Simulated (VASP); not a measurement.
## InSe with PBEsol: from relaxation to properties

Aim: relax InSe with PBEsol, compute its properties on that cell and hold them against experiment. The steps: full relaxation (PBEsol), second relaxation, single point with fields (PBEsol), band structure (PBEsol), density of states (PBEsol), vibrations at Γ (PBEsol), optical spectrum (PBEsol) and band structure (PBEsol), changed input. The start is a cell from a database of measured crystal structures.

Calculated with VASP 6.6.1; PBEsol; plane waves and PAW (In_d, Se).

The experiments to compare with:

“Indium selenide: an insight into electronic band structure and surface excitations” (2017, pmc:5469805) reports for InSe, beta polytype, hexagonal, by X-ray diffraction (single crystal grown by modified Bridgman-Stockbarger method): lattice constant a (a = b) 4.005 ± 0.004 Å; lattice constant c 16.66 ± 0.004 Å.

Most raw output is cut from this account.

The database entry behind the starting cell differs from later determinations by our own check (c about 1.7 % long), so it need not match the best structure at ambient conditions.

### 1. Starting point

Before any relaxation, the start is as follows. Symmetry: P6_3/mmc, No. 194, hexagonal system. Conventional cell: a = 4.050 Å, b = 4.050 Å, c = 16.930 Å, α = 90.00°, β = 90.00°, γ = 120.00°. Nearest to In lie 3 Se at 2.52 Å. Se has 3 In at 2.52 Å nearest. Farther neighbours and most contacts between anions are not listed.

### 2. Full relaxation (PBEsol)

Properties are meant for the cell that this level of theory prefers, so cell and atoms are relaxed first (ISIF = 3) until forces and stress are small; EDIFFG sets the threshold. PBEsol restores the gradient expansion of exchange and is tuned for the cells of solids.

File INCAR:

```
SYSTEM = InSe
PREC = Accurate
ENCUT = 400
EDIFF = 1E-06
NELM = 100
ISMEAR = 0
SIGMA = 0.05
LREAL = .FALSE.
ALGO = Normal
GGA = PS
NBANDS = 47
LORBIT = 11
LWAVE = .FALSE.
LCHARG = .FALSE.
KPAR = 4
IBRION = 2
NSW = 60
ISIF = 3
EDIFFG = -0.01
```

File POSCAR:

```
InSe
1.0
    4.0500000000      0.0000000000      0.0000000000
   -2.0250000000      3.5074028853      0.0000000000
    0.0000000000      0.0000000000     16.9300000000
In Se
4 4
Direct
    0.3333333333      0.6666666667      0.1570000000
    0.6666666667      0.3333333333      0.6570000000
    0.3333333333      0.6666666667      0.3430000000
    0.6666666667      0.3333333333      0.8430000000
    0.3333333333      0.6666666667      0.6020000000
    0.6666666667      0.3333333333      0.1020000000
    0.3333333333      0.6666666667      0.8980000000
    0.6666666667      0.3333333333      0.3980000000
```

File KPOINTS:

```
Automatic mesh
0
Gamma
6 6 2
0 0 0
```

The projector-augmented-wave data sets are In_d and Se (PBE family, release 64).

Launch:

```sh
$ mpirun -np 4 vasp_std
```

Wall time 3.5 min (4 MPI ranks of Intel Xeon Platinum 8488C (Sapphire Rapids), shared host); peak memory 1.3 GiB; 14 min of CPU time.

The gap is read on the k-mesh alone, so it is an upper bound where the band edges lie off the mesh. The bonds form layers, held to each other by dispersion, which PBEsol lacks, so the spacing between them is unreliable. The PAW data sets were made with PBE, which is usual practice but a small mismatch for other functionals. The run keeps the 24 symmetry operations of its start, so it cannot find a distortion of lower symmetry.

Step by step:

| step | energy less that of the first step (eV) | largest force (eV/Å) | pressure (GPa) | volume (Å³) |
| --- | --- | --- | --- | --- |
| 1 | 0.0000 | 2.7392 | 5.12 | 240.49 |
| 2 | -0.9659 | 0.2371 | -4.41 | 275.08 |
| 3 | -1.1723 | 0.8702 | -2.37 | 263.73 |
| 4 | -1.4778 | 0.2819 | -1.26 | 250.76 |
| 5 | -1.5285 | 0.2202 | -0.40 | 243.70 |
| 6 | -1.6273 | 0.2896 | 0.49 | 237.81 |
| 7 | -1.6428 | 0.3384 | 1.21 | 233.73 |
| 8 | -1.6660 | 0.1253 | -0.35 | 237.40 |
| 9 | -1.6750 | 0.0958 | 0.14 | 236.16 |
| 10 | -1.6750 | 0.0998 | 0.17 | 236.11 |
| 11 | -1.6774 | 0.0249 | -0.02 | 236.85 |
| 12 | -1.6774 | 0.0110 | 0.01 | 236.73 |
| 13 | -1.6774 | 0.0107 | 0.01 | 236.74 |
| 14 | -1.6775 | 0.0070 | -0.01 | 236.80 |

| conventional cell, symmetrised | before | after | change |
| --- | --- | --- | --- |
| a (Å) | 4.050 | 4.009 | -1.0 % |
| b (Å) | 4.050 | 4.009 | -1.0 % |
| c (Å) | 16.930 | 17.016 | +0.5 % |
| volume (Å³/atom) | 30.06 | 29.60 | -1.5 % |

The atoms that moved most (Å, as changes of fractional coordinates times the final cell):

| atom | dx | dy | dz | length |
| --- | --- | --- | --- | --- |
| In3 | 0.000 | 0.000 | -0.195 | 0.195 |
| In1 | 0.000 | 0.000 | 0.195 | 0.195 |
| In2 | 0.000 | 0.000 | 0.195 | 0.195 |
| In4 | 0.000 | 0.000 | -0.195 | 0.195 |
| Se7 | 0.000 | 0.000 | 0.149 | 0.149 |
| Se5 | 0.000 | 0.000 | -0.149 | 0.149 |
| Se6 | 0.000 | 0.000 | -0.149 | 0.149 |
| Se8 | 0.000 | 0.000 | 0.149 | 0.149 |

Final coordinates:

```xyz
8
Lattice="4.0086 0.0000 0.0000 -2.0043 3.4716 0.0000 0.0000 0.0000 17.0163" Properties=species:S:1:pos:R:3 pbc="T T T"
In    0.0000    2.3144    2.8665
In    2.0043    1.1572   11.3747
In    0.0000    2.3144    5.6416
In    2.0043    1.1572   14.1498
Se    0.0000    2.3144   10.0952
Se    2.0043    1.1572    1.5870
Se    0.0000    2.3144   15.4293
Se    2.0043    1.1572    6.9211
```

Numbers from this step:

```yaml
electrons: 76
bands: 47
irreducible_k_points: 14
symmetry_operations: 24
free_energy_toten: -31.18 eV
fermi_energy: 3.990 eV
pressure: -0.01346 GPa
metallic: no
valence_top_at_k: 0, 0, 0
conduction_bottom_at_k: 0, 0, 0
least_direct_gap_at_k: 0, 0, 0
scf_cycles_over_all_ionic_steps: 115
gap_on_the_k_mesh: 0.4180 eV
least_direct_gap_on_the_k_mesh: 0.4180 eV
```

It ends with a largest force of 0.007 eV/Å and a pressure of -0.01 GPa. The volume lies -1.5 % from that of the database's start, which holds the thermal and zero-point expansion of its experiment.

### 3. Second relaxation

The basis stayed that of the start cell while the cell moved. A rerun from the cell reached resets it; the error of the finite cutoff stays. The mesh changes with the cell too.

INCAR is that of step 2.

File POSCAR:

```
InSe
1.0
    4.0086125640      0.0000000000      0.0000000000
   -2.0043062820      3.4715603143      0.0000000000
    0.0000000000      0.0000000000     17.0163303902
In Se
4 4
Direct
    0.3333333333      0.6666666667      0.1684575459
    0.6666666667      0.3333333333      0.6684575459
    0.3333333333      0.6666666667      0.3315424541
    0.6666666667      0.3333333333      0.8315424541
    0.3333333333      0.6666666667      0.5932643423
    0.6666666667      0.3333333333      0.0932643423
    0.3333333333      0.6666666667      0.9067356577
    0.6666666667      0.3333333333      0.4067356577
```

File KPOINTS:

```
Automatic mesh
0
Gamma
7 7 2
0 0 0
```

Launch:

```sh
$ mpirun -np 4 vasp_std
```

Elapsed: 28 s, on 4 MPI ranks; peak memory 1.3 GiB.

Little changed from the start: no atom moved by 0.005 Å and no cell edge by 0.1 %.

This step gave:

```
irreducible k-points            : 16
Fermi energy                    : 3.987 eV
pressure                        : -0.04128 GPa
SCF cycles over all ionic steps : 14
gap on the k-mesh               : 0.4181 eV
least direct gap on the k-mesh  : 0.4181 eV
```

It ends with a largest force of 0.008 eV/Å and a pressure of -0.04 GPa. The volume moved by under 0.01 %: the run met its threshold at the first step.

### 4. Single point with fields (PBEsol)

A single point on the relaxed cell gives a clean self-consistent state, with density, ELF and potential written out.

INCAR, as its differences from that of step 3:

```diff
@@ -13,7 +13,5 @@
 LWAVE = .FALSE.
-LCHARG = .FALSE.
-KPAR = 4
-IBRION = 2
-NSW = 60
-ISIF = 3
-EDIFFG = -0.01
+LCHARG = .TRUE.
+ISIF = 2
+LELF = .TRUE.
+LVHAR = .TRUE.
```

POSCAR is that of step 3.

KPOINTS is that of step 3.

Launch:

```sh
$ mpirun -np 4 vasp_std
```

Run time: 33 s. Hardware: 4 MPI ranks; peak memory 0.71 GiB.

Numbers from this step:

```
SCF cycles                     : 14
bands                          : 48
Fermi energy                   : 3.988 eV
pressure                       : -0.04163 GPa
gap on the k-mesh              : 0.4182 eV
least direct gap on the k-mesh : 0.4182 eV
```

Valence electrons inside each PAW sphere by angular momentum. Sphere charges, by row:

| atom | s (e) | p (e) | d (e) | tot (e) |
| --- | --- | --- | --- | --- |
| In1 | 0.858 | 0.675 | 9.885 | 11.42 |
| In2 | 0.858 | 0.675 | 9.885 | 11.42 |
| In3 | 0.858 | 0.675 | 9.885 | 11.42 |
| In4 | 0.858 | 0.675 | 9.885 | 11.42 |
| Se5 | 1.474 | 2.324 | 0.023 | 3.821 |
| Se6 | 1.474 | 2.324 | 0.023 | 3.821 |
| Se7 | 1.474 | 2.324 | 0.023 | 3.821 |
| Se8 | 1.474 | 2.324 | 0.023 | 3.821 |

Valence density in the ac plane at fractional y = 0.333, with atoms of In and Se within 0.2 Å of it. It is the smooth field of the valence electrons, not physical close to the nuclei.

Ten steps, logarithmic in the rise over the least value, from '0' (0.02 × 1e0 e/Å³) to '9' (8.73 × 1e0 e/Å³), each cell a mean:
```
00000000000000
22222110000011
22222223444322
22112247999853
10001246898742
00000123343321
00000123555421
11111247999853
22222246888743
22322222232222
11221100000001
00000000000000
00000012333221
10001244444443
21112344423443
22222233343332
12221111111111
01111000000000
11111000000000
22222111121111
22222234444433
21112344303443
10001234444432
00000011222210
```
Columns run along a (4.0 Å), rows up along c (17.0 Å). Atoms in or near the plane, at fractional coordinates: In at (0.67, 0.67), In at (0.67, 0.83), Se at (0.67, 0.09), Se at (0.67, 0.41).

Electrostatic potential energy in the ac plane at fractional y = 0.333, with atoms of In and Se within 0.2 Å of it. With pseudopotentials it is smooth inside the atoms' cores, unlike the true potential.

Ten even steps from '0' (-67 eV) to '9' (5 eV), each cell a mean:
```
99999999999999
99999999999999
99999998766789
99999962000158
99999973100268
99999998878899
99999998656789
99999962000058
99999974101268
99999999888899
99999999999999
99999999999999
99999999888999
99999985343479
99999974343368
99999998777899
99999999999999
99999999999999
99999999999999
99899999999999
99999987655789
99999973354268
99999986444589
99999999999999
```
Columns run along a (4.0 Å; values clipped at the 3rd and 97th percentile), rows up along c (17.0 Å). Atoms in or near the plane, at fractional coordinates: In at (0.67, 0.67), In at (0.67, 0.83), Se at (0.67, 0.09), Se at (0.67, 0.41).

ELF in the ac plane at fractional y = 0.333, with atoms of In and Se within 0.2 Å of it. It is the smooth field of the valence electrons, not physical close to the nuclei.

Values, 24 rows by 14 columns, each cell a mean:
```
0.22 0.34 0.41 0.38 0.25 0.14 0.06 0.04 0.05 0.06 0.06 0.04 0.05 0.10
0.59 0.68 0.72 0.71 0.62 0.47 0.25 0.14 0.09 0.09 0.09 0.11 0.21 0.38
0.59 0.67 0.70 0.69 0.62 0.47 0.28 0.24 0.24 0.23 0.24 0.24 0.26 0.39
0.33 0.41 0.45 0.44 0.36 0.26 0.29 0.21 0.07 0.06 0.06 0.14 0.29 0.26
0.22 0.17 0.13 0.15 0.21 0.25 0.32 0.27 0.13 0.10 0.12 0.21 0.32 0.27
0.25 0.10 0.04 0.06 0.20 0.36 0.44 0.45 0.44 0.44 0.44 0.45 0.45 0.41
0.24 0.11 0.05 0.07 0.20 0.33 0.38 0.39 0.38 0.36 0.37 0.39 0.39 0.36
0.22 0.21 0.20 0.20 0.23 0.24 0.31 0.21 0.06 0.05 0.05 0.14 0.31 0.27
0.41 0.51 0.55 0.53 0.44 0.31 0.28 0.24 0.13 0.10 0.12 0.20 0.28 0.27
0.62 0.70 0.72 0.71 0.65 0.51 0.30 0.21 0.21 0.21 0.21 0.20 0.27 0.43
0.52 0.64 0.69 0.67 0.56 0.40 0.19 0.10 0.06 0.05 0.06 0.07 0.16 0.31
0.12 0.19 0.25 0.22 0.13 0.07 0.05 0.09 0.16 0.19 0.17 0.12 0.06 0.06
0.15 0.05 0.02 0.03 0.12 0.30 0.58 0.75 0.85 0.87 0.86 0.80 0.63 0.42
0.47 0.19 0.06 0.10 0.39 0.68 0.84 0.87 0.83 0.78 0.81 0.86 0.86 0.77
0.49 0.26 0.15 0.19 0.43 0.68 0.82 0.82 0.68 0.56 0.64 0.78 0.83 0.76
0.27 0.21 0.21 0.21 0.25 0.39 0.60 0.69 0.72 0.72 0.72 0.71 0.63 0.48
0.23 0.25 0.27 0.26 0.24 0.23 0.23 0.25 0.28 0.29 0.29 0.26 0.23 0.23
0.31 0.39 0.42 0.41 0.34 0.23 0.11 0.06 0.03 0.03 0.03 0.05 0.09 0.18
0.29 0.35 0.38 0.37 0.31 0.23 0.12 0.08 0.06 0.06 0.06 0.07 0.11 0.18
0.22 0.24 0.26 0.25 0.22 0.24 0.31 0.37 0.42 0.44 0.43 0.40 0.33 0.27
0.33 0.22 0.19 0.20 0.29 0.49 0.70 0.77 0.76 0.74 0.75 0.77 0.73 0.59
0.52 0.26 0.13 0.18 0.45 0.71 0.84 0.83 0.67 0.53 0.62 0.78 0.84 0.78
0.41 0.14 0.04 0.08 0.33 0.62 0.83 0.88 0.88 0.87 0.88 0.89 0.85 0.73
0.08 0.03 0.03 0.03 0.06 0.17 0.39 0.56 0.71 0.75 0.72 0.63 0.43 0.25
```
Columns run along a (4.0 Å), rows up along c (17.0 Å). Atoms in or near the plane, at fractional coordinates: In at (0.67, 0.67), In at (0.67, 0.83), Se at (0.67, 0.09), Se at (0.67, 0.41).

In this run the pressure is -0.04 GPa, small enough to go on.

### 5. Band structure (PBEsol)

Levels along the symmetry lines show where the bands peak and cross; KPOINTS_OPT computes them in the converged potential.

File INCAR:

```
SYSTEM = InSe
PREC = Accurate
ENCUT = 400
EDIFF = 1E-06
NELM = 100
ISMEAR = 0
SIGMA = 0.05
LREAL = .FALSE.
ALGO = Normal
GGA = PS
NBANDS = 59
LORBIT = 11
LWAVE = .FALSE.
LCHARG = .FALSE.
KPAR = 4
```

POSCAR is that of step 4.

KPOINTS is that of step 4.

File KPOINTS_OPT:

```
Line mode
12
Line-mode
Reciprocal
  0.00000000   0.00000000   0.00000000 GAMMA
  0.50000000   0.00000000   0.00000000 M

  0.50000000   0.00000000   0.00000000 M
  0.33333333   0.33333333   0.00000000 K

  0.33333333   0.33333333   0.00000000 K
  0.00000000   0.00000000   0.00000000 GAMMA

  0.00000000   0.00000000   0.00000000 GAMMA
  0.00000000   0.00000000   0.50000000 A

  0.00000000   0.00000000   0.50000000 A
  0.50000000   0.00000000   0.50000000 L

  0.50000000   0.00000000   0.50000000 L
  0.33333333   0.33333333   0.50000000 H

  0.33333333   0.33333333   0.50000000 H
  0.00000000   0.00000000   0.50000000 A

  0.50000000   0.00000000   0.50000000 L
  0.50000000   0.00000000   0.00000000 M

  0.33333333   0.33333333   0.00000000 K
  0.33333333   0.33333333   0.50000000 H
```

Launch:

```sh
$ mpirun -np 4 vasp_std
```

Elapsed: 2.7 min, on 4 MPI ranks; peak memory 1.6 GiB; 9.7 min of CPU time.

Spin-orbit coupling is off here; with elements this heavy it splits and shifts levels by tenths of an eV or more.

Numbers from this step:

```
SCF cycles                        : 15
bands                             : 59
Fermi energy                      : 3.987 eV
pressure                          : -0.03313 GPa
least gap on mesh and path        : 0.4181 eV
least direct gap on mesh and path : 0.4182 eV
```

Electronic bands along the path, in eV, zero at the valence-band top; v1 is the highest filled band, c1 the lowest empty one:

| point | v4 | v3 | v2 | v1 | c1 | c2 | c3 | c4 |
| --- | --- | --- | --- | --- | --- | --- | --- | --- |
| Γ | -1.13 | -1.05 | -1.05 | 0.00 | 0.42 | 1.65 | 2.10 | 2.10 |
| 0.45 of the way | -1.62 | -1.48 | -0.96 | -0.46 | 1.99 | 2.14 | 2.14 | 2.59 |
| M | -2.07 | -2.00 | -1.97 | -1.38 | 1.22 | 1.23 | 1.87 | 1.96 |
| 0.55 of the way | -2.34 | -1.96 | -1.91 | -1.40 | 1.88 | 1.91 | 1.94 | 2.54 |
| K | -2.06 | -2.06 | -1.70 | -1.70 | 1.53 | 2.05 | 2.50 | 2.50 |
| 0.45 of the way | -2.19 | -1.80 | -0.90 | -0.90 | 2.22 | 2.35 | 2.56 | 2.68 |
| Γ | -1.13 | -1.05 | -1.05 | 0.00 | 0.42 | 1.65 | 2.10 | 2.10 |
| 0.45 of the way | -1.11 | -1.05 | -1.05 | -0.33 | 0.73 | 1.55 | 2.10 | 2.10 |
| A | -1.08 | -1.08 | -0.87 | -0.87 | 1.20 | 1.20 | 2.11 | 2.11 |
| 0.45 of the way | -1.53 | -1.53 | -0.64 | -0.64 | 1.99 | 1.99 | 2.41 | 2.41 |
| L | -2.04 | -2.04 | -1.69 | -1.69 | 1.47 | 1.47 | 1.62 | 1.62 |
| 0.55 of the way | -2.11 | -2.11 | -1.61 | -1.61 | 1.89 | 1.89 | 2.22 | 2.22 |
| H | -2.30 | -2.30 | -1.56 | -1.56 | 1.75 | 1.75 | 2.37 | 2.37 |
| 0.45 of the way | -2.21 | -2.21 | -0.88 | -0.88 | 2.36 | 2.36 | 2.56 | 2.56 |
| A | -1.08 | -1.08 | -0.87 | -0.87 | 1.20 | 1.20 | 2.11 | 2.11 |
| jump to L | -2.04 | -2.04 | -1.69 | -1.69 | 1.47 | 1.47 | 1.62 | 1.62 |
| 0.45 of the way | -2.11 | -2.00 | -1.89 | -1.49 | 1.28 | 1.39 | 1.72 | 1.84 |
| M | -2.07 | -2.00 | -1.97 | -1.38 | 1.22 | 1.23 | 1.87 | 1.96 |
| jump to K | -2.06 | -2.06 | -1.70 | -1.70 | 1.53 | 2.05 | 2.50 | 2.50 |
| 0.45 of the way | -2.16 | -2.16 | -1.63 | -1.63 | 1.58 | 1.96 | 2.44 | 2.44 |
| H | -2.30 | -2.30 | -1.56 | -1.56 | 1.75 | 1.75 | 2.37 | 2.37 |

Of the projections kept (In, Se), the largest for each band there; the rest of the weight can lie on other orbitals:

| point | v4 | v3 | v2 | v1 | c1 | c2 | c3 | c4 |
| --- | --- | --- | --- | --- | --- | --- | --- | --- |
| Γ | Se 0.85 | Se 0.87 | Se 0.87 | Se 0.75 | In 0.50 | Se 0.64 | In 0.63 | In 0.71 |
| M | Se 0.81 | In 0.52 | Se 0.79 | Se 0.51 | In 0.66 | Se 0.51 | Se 0.54 | In 0.57 |
| K | Se 0.84 | Se 0.84 | In 0.59 | In 0.59 | In 0.57 | Se 0.53 | In 0.60 | In 0.60 |
| Γ | Se 0.85 | Se 0.87 | Se 0.87 | Se 0.75 | In 0.50 | Se 0.64 | In 0.63 | In 0.71 |
| A | Se 0.86 | Se 0.86 | Se 0.69 | Se 0.69 | Se 0.59 | Se 0.59 | In 0.65 | In 0.65 |
| L | Se 0.78 | Se 0.78 | In 0.51 | In 0.51 | In 0.55 | In 0.55 | In 0.57 | In 0.57 |

The path finds the gap of the mesh within 0.02 eV, so the mesh comes close to both band edges.

### 6. Density of states (PBEsol)

Here the states are counted by energy and projected on the atoms. The mesh is finer than in the run before.

INCAR, as its differences from that of step 5:

```diff
@@ -5,3 +5,3 @@
 NELM = 100
-ISMEAR = 0
+ISMEAR = -5
 SIGMA = 0.05
@@ -15 +15,2 @@
 KPAR = 4
+NEDOS = 2001
```

POSCAR is that of step 5.

File KPOINTS:

```
Automatic mesh
0
Gamma
10 10 2
0 0 0
```

Launch:

```sh
$ mpirun -np 4 vasp_std
```

The job ended after 65 s (4 MPI ranks; peak memory 1.6 GiB).

This step gave:

```yaml
irreducible_k_points: 28
free_energy_toten: -31.19 eV
fermi_energy: 3.795 eV
pressure: -0.04002 GPa
gap_on_the_k_mesh: 0.4183 eV
least_direct_gap_on_the_k_mesh: 0.4183 eV
```

The density of states has structure finer than the step of the table below, so its rows give means over 0.5 eV, whole bins alone (the curve runs from -12.0 to 3.82 eV). Peaks (eV: height): total -6.20: 11.8, -6.00: 13.7, -2.01: 11.8, 2.04: 9.63; Se p -5.45: 1.90, -3.46: 2.58, -2.01: 5.15, 2.04: 2.10; In p -3.52: 1.08, -2.01: 1.14, -1.53: 1.04, 3.62: 1.63; In s -6.20: 5.10, -6.00: 5.34, -5.45: 2.31, 2.18: 1.94; In d -6.00: 0.0983, -2.01: 0.224, 1.97: 0.257, 3.62: 0.245.

States under -12.0 eV and over 3.8 eV are left out. Density of states against energy, zero at the valence-band top; means over each step; values in states/eV/cell:

| energy (eV) | total | Se p | In p | In s | In d | Se s | Se d |
| --- | --- | --- | --- | --- | --- | --- | --- |
| -7.0 | 0 | 0 | 0 | 0 | 0 | 0 | 0 |
| -6.5 | 1.45 | 0.213 | 0.0129 | 0.617 | 0.0105 | 0.0227 | 0.00649 |
| -6.0 | 6.51 | 0.731 | 0.125 | 2.64 | 0.0463 | 0.346 | 0.0197 |
| -5.5 | 3.36 | 0.805 | 0.150 | 0.954 | 0.0189 | 0.0397 | 0.0170 |
| -5.0 | 1.87 | 0.447 | 0.0719 | 0.521 | 0.0185 | 0.0688 | 0.00846 |
| -4.5 | 1.33 | 0.316 | 0.0343 | 0.373 | 0.0169 | 0.0809 | 0.00476 |
| -4.0 | 1.57 | 0.400 | 0.0550 | 0.345 | 0.0222 | 0.0926 | 0.00297 |
| -3.5 | 5.72 | 1.78 | 0.718 | 0.166 | 0.0597 | 0.0519 | 0.0120 |
| -3.0 | 5.14 | 1.86 | 0.555 | 0.0995 | 0.0844 | 0.0342 | 0.0136 |
| -2.5 | 7.94 | 3.18 | 0.843 | 0.115 | 0.137 | 0.0541 | 0.0232 |
| -2.0 | 9.64 | 4.19 | 0.943 | 0.118 | 0.192 | 0.0645 | 0.0264 |
| -1.5 | 6.37 | 2.53 | 0.863 | 0.215 | 0.132 | 0.0189 | 0.0145 |
| -1.0 | 3.40 | 1.28 | 0.514 | 0.134 | 0.0616 | 0.0115 | 0.00443 |
| -0.5 | 1.33 | 0.543 | 0.174 | 0.0415 | 0.0266 | 0.00772 | 0.00117 |
| 0.0 | 0.108 | 0.0477 | 0.0127 | 0.00247 | 0.00236 | 8.0e-4 | 0 |
| 0.5 | 0.00518 | 0.00120 | 6.8e-5 | 0.00119 | 0 | 5.5e-4 | 0 |
| 1.0 | 0.0859 | 0.0206 | 0.00234 | 0.0188 | 3.6e-4 | 0.00838 | 3.0e-4 |
| 1.5 | 2.29 | 0.403 | 0.174 | 0.319 | 0.0653 | 0.0780 | 0.0342 |
| 2.0 | 8.30 | 1.76 | 0.531 | 1.50 | 0.211 | 0.194 | 0.124 |
| 2.5 | 4.54 | 0.922 | 0.393 | 0.953 | 0.0866 | 0.0973 | 0.0876 |
| 3.0 | 0.926 | 0.107 | 0.167 | 0.0779 | 0.0211 | 0.0326 | 0.0218 |
| 3.5 | 4.95 | 0.472 | 0.986 | 0.112 | 0.151 | 0.143 | 0.137 |

The gap on this mesh is 0.42 eV. In the top eV of the valence band the largest shares in the PAW spheres are Se p 39 % and In p 14 %; in the lowest eV of the conduction band, Se p 21 %, In s 19 % and Se s 7 %. The rest lies in smaller channels or between the spheres.

[end of part 1 of 2]

[Lines on the potential files, build, host, timing and source positions are cut from VASP's logs without a mark.]

[Logs are printed without paths, hosts, clocks, repeated set-up lines and the standing remarks that a program may print on its own settings, such as how far it seeks lower states.]

[Hosts, paths, dates, database ids (printed as entryN), source tags and the programs' standing remarks are cut or masked in the printed files.]

[A measured line is paired with the nearest computed mode of its activity, which favours agreement.]

[In band tables of VASP the shares of atoms and orbitals are scaled to a sum of 1 inside the atoms' spheres.]
